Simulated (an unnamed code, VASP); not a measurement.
**Cross-check of LiCl between VASP and the unnamed code**

Wanted: the spread between two codes on one cell, functional and k mesh. The cell is taken from a series of runs on this material, whose earlier steps may have relaxed, scaled, displaced or heated it; both programs get it as it stands.

Calculated with the unnamed code; plane waves, with VASP 6.6.1 beside it; BLYP with D3(BJ).

**1. The structure**

It takes space group Fm-3m (No. 225, cubic). The conventional cell has a = 4.989 Å, b = 4.989 Å, c = 4.989 Å, α = 90.00°, β = 90.00°, γ = 90.00°. Li has 6 Cl at 2.49 Å nearest. Nearest to Cl lie 6 Li at 2.49 Å. Farther neighbours and most contacts between anions are not listed.

**2. VASP: single point, BLYP with D3(BJ)**

A single point takes one fixed geometry, so differences don't come from the geometry; what else differs is listed under the comparison.

Lines of VASP's logs that name or quote its potential files are left out.

The input, INCAR:

```
AGGAC = 1.0
AGGAX = 1.0
ALDAC = 0.0
ALDAX = 1.0
ALGO = Normal
EDIFF = 1E-6
ENCUT = 520
GGA = B5
ISIF = 2
ISMEAR = 0
IVDW = 12
LASPH = True
LCHARG = False
LREAL = False
LWAVE = False
NBANDS = 12
NELM = 60
PREC = Accurate
SIGMA = 0.02
VDW_A1 = 0.4298
VDW_A2 = 4.2359
VDW_S6 = 1.0
VDW_S8 = 2.6996
```

The input, POSCAR:

```
LiCl
1.0
    0.0000000000      2.4945182222      2.4945182222
    2.4945182222      0.0000000000      2.4945182222
    2.4945182222      2.4945182222      0.0000000000
Li Cl
1 1
Direct
    0.0000000000      0.0000000000      0.0000000000
    0.5000000000      0.5000000000      0.5000000000
```

The input, KPOINTS:

```
k-points
0
Gamma
  6 6 6
```

Potentials, in the order of the species: Li_sv and Cl (PBE family, release 64).

Launch:

```sh
mpirun -np 1 vasp_std > vasp.out
```

The program printed:

```text
[banner, memory and clock lines left out]
POSCAR found type information on POSCAR LiCl
 POSCAR found :  2 types and       2 ions
|                                                                             |
|                                                                             |
|     You enforced a specific xc type in the INCAR file but a different       |
|     [... a line on the potential file left out ...]
|     I HOPE YOU KNOW WHAT YOU ARE DOING!                                     |
|                                                                             |

 LDA part: xc-table for (Slater(with rela. corr.)+VWN5), standard interpolation
 POSCAR, INCAR and KPOINTS ok, starting setup
 FFT: planning ... GRIDC
 FFT: planning ... GRID_SOFT
 FFT: planning ... GRID
 WAVECAR not read
 entering main loop
N       E                     dE             d eps       ncg     rms          rms(c)
DAV:   1     0.437390265628E+02    0.43739E+02   -0.42899E+03   384   0.789E+02
DAV:   2    -0.476817801500E+01   -0.48507E+02   -0.47061E+02   500   0.149E+02
DAV:   3    -0.701714293917E+01   -0.22490E+01   -0.22417E+01   516   0.334E+01
DAV:   4    -0.706369773323E+01   -0.46555E-01   -0.46527E-01   536   0.482E+00
DAV:   5    -0.706420434860E+01   -0.50662E-03   -0.50659E-03   496   0.462E-01    0.236E+00
DAV:   6    -0.695935663048E+01    0.10485E+00   -0.21183E-01   480   0.217E+00    0.169E+00
DAV:   7    -0.695611538669E+01    0.32412E-02   -0.61363E-02   584   0.132E+00    0.108E+00
DAV:   8    -0.695909860566E+01   -0.29832E-02   -0.52540E-03   436   0.566E-01    0.254E-01
DAV:   9    -0.695899484102E+01    0.10376E-03   -0.33182E-04   536   0.127E-01    0.406E-02
DAV:  10    -0.695902224131E+01   -0.27400E-04   -0.31456E-05   428   0.456E-02    0.184E-02
DAV:  11    -0.695902340243E+01   -0.11611E-05   -0.23567E-06   520   0.113E-02    0.461E-03
DAV:  12    -0.695902369535E+01   -0.29292E-06   -0.27060E-07   256   0.455E-03
   1 F= -.80105127E+01 E0= -.80105127E+01  d E =-.392801E-13
```

From OUTCAR (step 2):

```text
 ion  position               nearest neighbor table
   1  0.000  0.000  0.000-   2 2.49   2 2.49   2 2.49   2 2.49   2 2.49   2 2.49
   2  0.500  0.500  0.500-   1 2.49   1 2.49   1 2.49   1 2.49   1 2.49   1 2.49

----------------------------------------------------------------------------------------

  volume of cell :      31.0449

  direct lattice vectors                    reciprocal lattice vectors
     0.000000000  2.494518222  2.494518222    -0.200439506  0.200439506  0.200439506
     2.494518222  0.000000000  2.494518222     0.200439506 -0.200439506  0.200439506
     2.494518222  2.494518222  0.000000000     0.200439506  0.200439506 -0.200439506

 Following reciprocal coordinates:
            Coordinates               Weight
  0.000000  0.000000  0.000000      1.000000
  0.166667  0.000000  0.000000      8.000000
  0.333333  0.000000  0.000000      8.000000
  0.500000  0.000000  0.000000      4.000000
  0.166667  0.166667  0.000000      6.000000
  0.333333  0.166667  0.000000     24.000000
  0.500000  0.166667  0.000000     24.000000
 -0.333333  0.166667  0.000000     24.000000
 -0.166667  0.166667  0.000000     12.000000
  0.333333  0.333333  0.000000      6.000000
  0.500000  0.333333  0.000000     24.000000
 -0.333333  0.333333  0.000000     12.000000
  0.500000  0.500000  0.000000      3.000000
  0.500000  0.333333  0.166667     24.000000
 -0.333333  0.333333  0.166667     24.000000
 -0.333333  0.500000  0.166667     12.000000
[...]
band No.  band energies     occupation
      1     -42.4602      2.00000
      2     -12.1098      2.00000
      3       1.5543      2.00000
      4       1.5543      2.00000
      5       1.5543      2.00000
      6       8.5843      0.00000
      7      13.6295      0.00000
      8      13.6295      0.00000
      9      13.6295      0.00000
     10      16.3967      0.00000
     11      16.3967      0.00000
     12      16.6082      0.00000

 k-point     2 :       0.1667    0.0000    0.0000
  band No.  band energies     occupation
      1     -42.4592      2.00000
      2     -11.9564      2.00000
      3       0.6154      2.00000
      4       1.4756      2.00000
      5       1.4756      2.00000
      6       9.2163      0.00000
      7      12.7646      0.00000
      8      13.2358      0.00000
      9      13.2358      0.00000
     10      14.9619      0.00000
     11      14.9619      0.00000
     12      17.3214      0.00000

 k-point     3 :       0.3333    0.0000    0.0000
  band No.  band energies     occupation
      1     -42.4572      2.00000
      2     -11.6184      2.00000
      3      -0.8936      2.00000
      4       1.3313      2.00000
      5       1.3313      2.00000
      6       8.9486      0.00000
      7      11.6936      0.00000
      8      11.6936      0.00000
      9      14.0463      0.00000
     10      16.9425      0.00000
     11      16.9425      0.00000
     12      18.2476      0.00000

 k-point     4 :       0.5000    0.0000    0.0000
  band No.  band energies     occupation
      1     -42.4562      2.00000
      2     -11.4299      2.00000
      3      -1.5581      2.00000
      4       1.2652      2.00000
      5       1.2652      2.00000
      6       8.5628      0.00000
      7      11.1183      0.00000
      8      11.1183      0.00000
      9      15.5614      0.00000
     10      19.0325      0.00000
     11      19.0325      0.00000
     12      19.2715      0.00000

------------------------ aborting loop because EDIFF is reached ----------------------------------------

 Edisp (eV)   -1.05149

 E8    (eV) :    -0.7214

  FORCE on cell =-STRESS in cart. coord.  units (eV):
  Direction    XX          YY          ZZ          XY          YZ          ZX
  --------------------------------------------------------------------------------------
  augment    -0.27514    -0.27514    -0.27514     0.00008     0.00008     0.00008
  -------------------------------------------------------------------------------------
  Total      -0.03478    -0.03478    -0.03478    -0.00000     0.00000     0.00000
  in kB      -1.79473    -1.79473    -1.79473    -0.00000     0.00000     0.00000
  external pressure =       -1.79 kB  Pullay stress =        0.00 kB

 VOLUME and BASIS-vectors are now :
 -----------------------------------------------------------------------------
  energy-cutoff  :      520.00
  volume of cell :       31.04
      direct lattice vectors                 reciprocal lattice vectors
     0.000000000  2.494518222  2.494518222    -0.200439506  0.200439506  0.200439506
     2.494518222  0.000000000  2.494518222     0.200439506 -0.200439506  0.200439506
     2.494518222  2.494518222  0.000000000     0.200439506  0.200439506 -0.200439506

 POSITION                                       TOTAL-FORCE (eV/Angst)
 -----------------------------------------------------------------------------------
      0.00000      0.00000      0.00000         0.000000     -0.000000      0.000000
      2.49452      2.49452      2.49452        -0.000000      0.000000     -0.000000
 -----------------------------------------------------------------------------------
    total drift:                                0.000000      0.000000      0.000000

  FREE ENERGIE OF THE ION-ELECTRON SYSTEM (eV)
  ---------------------------------------------------
  free  energy   TOTEN  =        -8.0105126749 eV

  energy  without entropy=       -8.0105126749  energy(sigma->0) =       -8.01051267

[... 12 further parts left out ...]
```

The run ends at a pressure of -0.18 GPa.

**3. The unnamed code: single point, BLYP with D3(BJ)**

Unnamed-code runs on norm-conserving files, of PseudoDojo where its log says so.

The same cell, functional (in two slightly different forms), mesh and smearing now go to the unnamed code, which takes its cutoff from its data sets.

The input, input.yaml:

```yaml
crystal:
  lattice:
    - [0.0, 2.4945182222, 2.4945182222]
    - [2.4945182222, 0.0, 2.4945182222]
    - [2.4945182222, 2.4945182222, 0.0]
  atoms:
    - { symbol: Li, position: [0.0, 0.0, 0.0] }
    - { symbol: Cl, position: [0.5, 0.5, 0.5] }
kpoints:
  mp_grid: { grid: [6, 6, 6] }
hamiltonian:
  xc: blyp
  dispersion: d3bj
  pseudopotentials: { kind: nc, accuracy: standard }
scf:
  occupations: { method: gaussian, width: 0.02 }
output:
  forces: true
  eigenvalues: true
  stress: true
```

Launch:

```sh
dft run input.yaml --threads 4 --pin off --max-ram 8192MiB --backend cpu --events-out ev --progress --plain --runs-dir out
```

The program printed:

```text
Engine: dft, x86_64-unknown-linux-gnu
Pseudopotentials: kind: nc
Pseudopotential: Li, nc, valence charge 3, recommended cutoff 1006.821291 eV (normal), Li.nc.paw (PseudoDojo's, or run here from an input of PseudoDojo's; its table is named by hamiltonian.pseudopotentials.accuracy)
Pseudopotential: Cl, nc, valence charge 7, recommended cutoff 789.130201 eV (normal), Cl.nc.paw (PseudoDojo's, or run here from an input of PseudoDojo's; its table is named by hamiltonian.pseudopotentials.accuracy)
Functional definition: BLYP
  parameter beta = 0.0042
  parameter a = 0.04918
  parameter b = 0.132
  parameter c = 0.2533
  parameter d = 0.349
  exchange = b88_x(beta = beta)
  correlation = lyp_c(a = a, b = b, c = c, d = d)
Crystal: 2 atoms, lattice volume = 31.045 Å³
Basis set: ecut = 1006.821291 eV, 2229 PW (Γ), exchange–correlation on 80×80×80 points (8 copies of the dense FFT grid, shifted against one another)
Bands: 9, of which v1, the nominal top of the filled ones, is band 5 counted from 1 (4 counted from 0)
Symmetry: 48 space group operations
Space group: Fm-3m (ITA 225), of the structure as read, at distance tolerance 3.1e-5 Å
k-points: 16 of 216
Non-local potential: Li, projectors of the file, l = 0: 2, l = 1: 2
Non-local potential: Cl, projectors of the file, l = 0: 2, l = 1: 2, l = 2: 2
Initial density: superposition of atomic densities (chi_scale 0.1, normalization cell, long waves kept (reshape's long-wave potential 0.00 eV rms))
Initial wavefunctions: pseudopotential atomic-orbital guess
Functional: x = b88, c = lyp
SCF iter   1: F=—  HF=-646.194725 eV  |F-HF|=—  |Δ(HF+E_count)|=         —  Δρ=3.82e-2  dr2=2.20e-1  ethr=3.10e-3  ⟨swp⟩=5.5  Hψ=1267  notcnv=0
preconditioner: auto → none  [insulator: Δε(μ)=6.746 eV  Ē_g=14.430 eV  σ=0.020 eV  W_gap=1.00  n_scr=8 (ndim 8)  ℏωp=18.8 eV  f_vac=0.000  D(μ)=0.00/eV (n_scr^D=0)  ε∞_Penn≈2.7]
SCF iter   2: F=—  HF=-646.097980 eV  |F-HF|=—  |Δ(HF+E_count)|=   9.67e-2  Δρ=1.52e-2  dr2=4.22e-2  ethr=2.20e-3  ⟨swp⟩=2.1  Hψ=337  notcnv=0
SCF iter   3: F=—  HF=-646.081118 eV  |F-HF|=—  |Δ(HF+E_count)|=   1.69e-2  Δρ=1.91e-3  dr2=3.62e-4  ethr=4.22e-4  ⟨swp⟩=2.4  Hψ=297  notcnv=0
SCF iter   4: F=—  HF=-646.081124 eV  |F-HF|=—  |Δ(HF+E_count)|=   6.06e-6  Δρ=6.14e-4  dr2=4.13e-5  ethr=3.62e-6  ⟨swp⟩=2.2  Hψ=258  notcnv=0
SCF iter   5: F=—  HF=-646.081132 eV  |F-HF|=—  |Δ(HF+E_count)|=   7.96e-6  Δρ=2.60e-4  dr2=6.64e-6  ethr=4.13e-7  ⟨swp⟩=2.1  Hψ=202  notcnv=0
SCF iter   6: F=—  HF=-646.081134 eV  |F-HF|=—  |Δ(HF+E_count)|=   2.16e-6  Δρ=5.55e-5  dr2=3.25e-7  ethr=6.64e-8  ⟨swp⟩=2.0  Hψ=206  notcnv=0
SCF iter   7: F=-646.081135 eV  HF=-646.081135 eV  |F-HF|=1.20e-9  |Δ(HF+E_count)|=   1.22e-7  Δρ=5.46e-6  dr2=3.45e-9  ethr=1.00e-9  ⟨swp⟩=5.9  Hψ=806  notcnv=0
SCF 1 converged in 7 iterations: F = -646.081135 eV  dr2 = 3.45e-9
SCF converged after 7 iterations
Free energy (F): -646.081135 eV
Harris-Foulkes:  -646.081135 eV  (|F-HF|=1.20e-9)
Internal energy: -646.081135 eV  (E = F + TS)
E sigma→0 (E₀):  -646.081135 eV
Fermi energy:    6.249863 eV
--- Per-component energies (eV) ---
  E_band       = -94.533227
  E_kinetic    = 296.004585
  E_local      = -355.464370  (includes V_loc(G=0)·N_el)
  E_nonlocal   = -64.959322
  E_hartree    = 98.066063
  E_xc         = -168.866527
  E_vxc        = -166.245633  (∫ρ·V_xc dr)
  E_ewald      = -449.809979
  E_disp       = -1.051584  (pairwise vdW)
  E_smearing   = -0.000000  (= −TS)
  E_closure    = -0.000000  (closes the sum)
  Σ components = -646.081135   (vs F -646.081135, Δ=0.00e0)
--- Forces (eV/Å), atoms counted from 1 ---
  atom   1  Li    -0.00000000     0.00000000     0.00000000
  atom   2  Cl     0.00000000     0.00000000     0.00000000
  max |Σ_I F_I| component: 2.28e-30 eV/Å
--- Stress (GPa, compression-positive) ---
        0.149285      -0.000000       0.000000
        0.000000       0.149285      -0.000000
        0.000000      -0.000000       0.149285
  P = ⅓ Tr σ = 0.1493 GPa (1.493 kbar)
--- Band table (eV; the first three rows and the last of 16) ---
  k-point 0: bands = ["-41.0321", "-10.9305", "2.7665", "2.7665", "2.7665", "9.7642", "14.6662", "14.6662", "14.6662"]
  k-point 1: bands = ["-41.0311", "-10.7773", "1.8216", "2.6874", "2.6874", "10.3979", "13.8713", "14.3153", "14.3153"]
  k-point 2: bands = ["-41.0291", "-10.4399", "0.3070", "2.5427", "2.5427", "10.1196", "12.8050", "12.8050", "15.2173"]
  k-point 15: bands = ["-41.0269", "-9.9559", "-0.0817", "0.8883", "1.5580", "11.7123", "12.3275", "14.3991", "14.7738"]
```

Elapsed: 0.32 s, on 4 threads of Intel Xeon 6975P-C (Granite Rapids), shared host; peak memory 0.35 GiB.

Reading the cycles: dr2 is the Hartree energy of the density residual (eV), the measure of convergence; HF is the Harris–Foulkes estimate of the energy, which meets the free energy F at convergence.

The run ends at a pressure of 0.15 GPa.

**4. Side by side**

Known differences besides the potentials themselves: the cutoff is 1006.82 eV in the unnamed code and 520 eV in VASP; VASP's log shows a relativistic correction to its local exchange, the unnamed code's none. Total energies have different zeros and are not compared.

Both answers:

```tsv
quantity	unnamed code	VASP	difference
pressure (GPa)	0.15	-0.18	+0.33
gap on the k mesh (eV)	6.967	7.008	-0.042
```

A gap on the mesh is an upper bound, since the band edges may lie between its points.

**5. Summary of results**

```
difference in gap on the k mesh (single point, BLYP with D3(BJ)) : -0.042 eV
```

**Reading.** The difference in gap on the k mesh is -0.042 eV (single point, BLYP with D3(BJ)), within the 0.08 eV picked in this series as the mark of a large difference. Such differences can come from data sets, numerical settings and the points named under the comparisons, not from the functional's error against experiment.

[Lines on the potential files, build, host, timing and source positions are cut from VASP's logs without a mark.]

[Logs are printed without paths, hosts, clocks, repeated set-up lines and the standing remarks that a program may print on its own settings, such as how far it seeks lower states.]

[Hosts, paths, dates, database ids (printed as entryN), source tags and the programs' standing remarks are cut or masked in the printed files.]

[VASP runs that did not converge can be left out without a line of their own.]
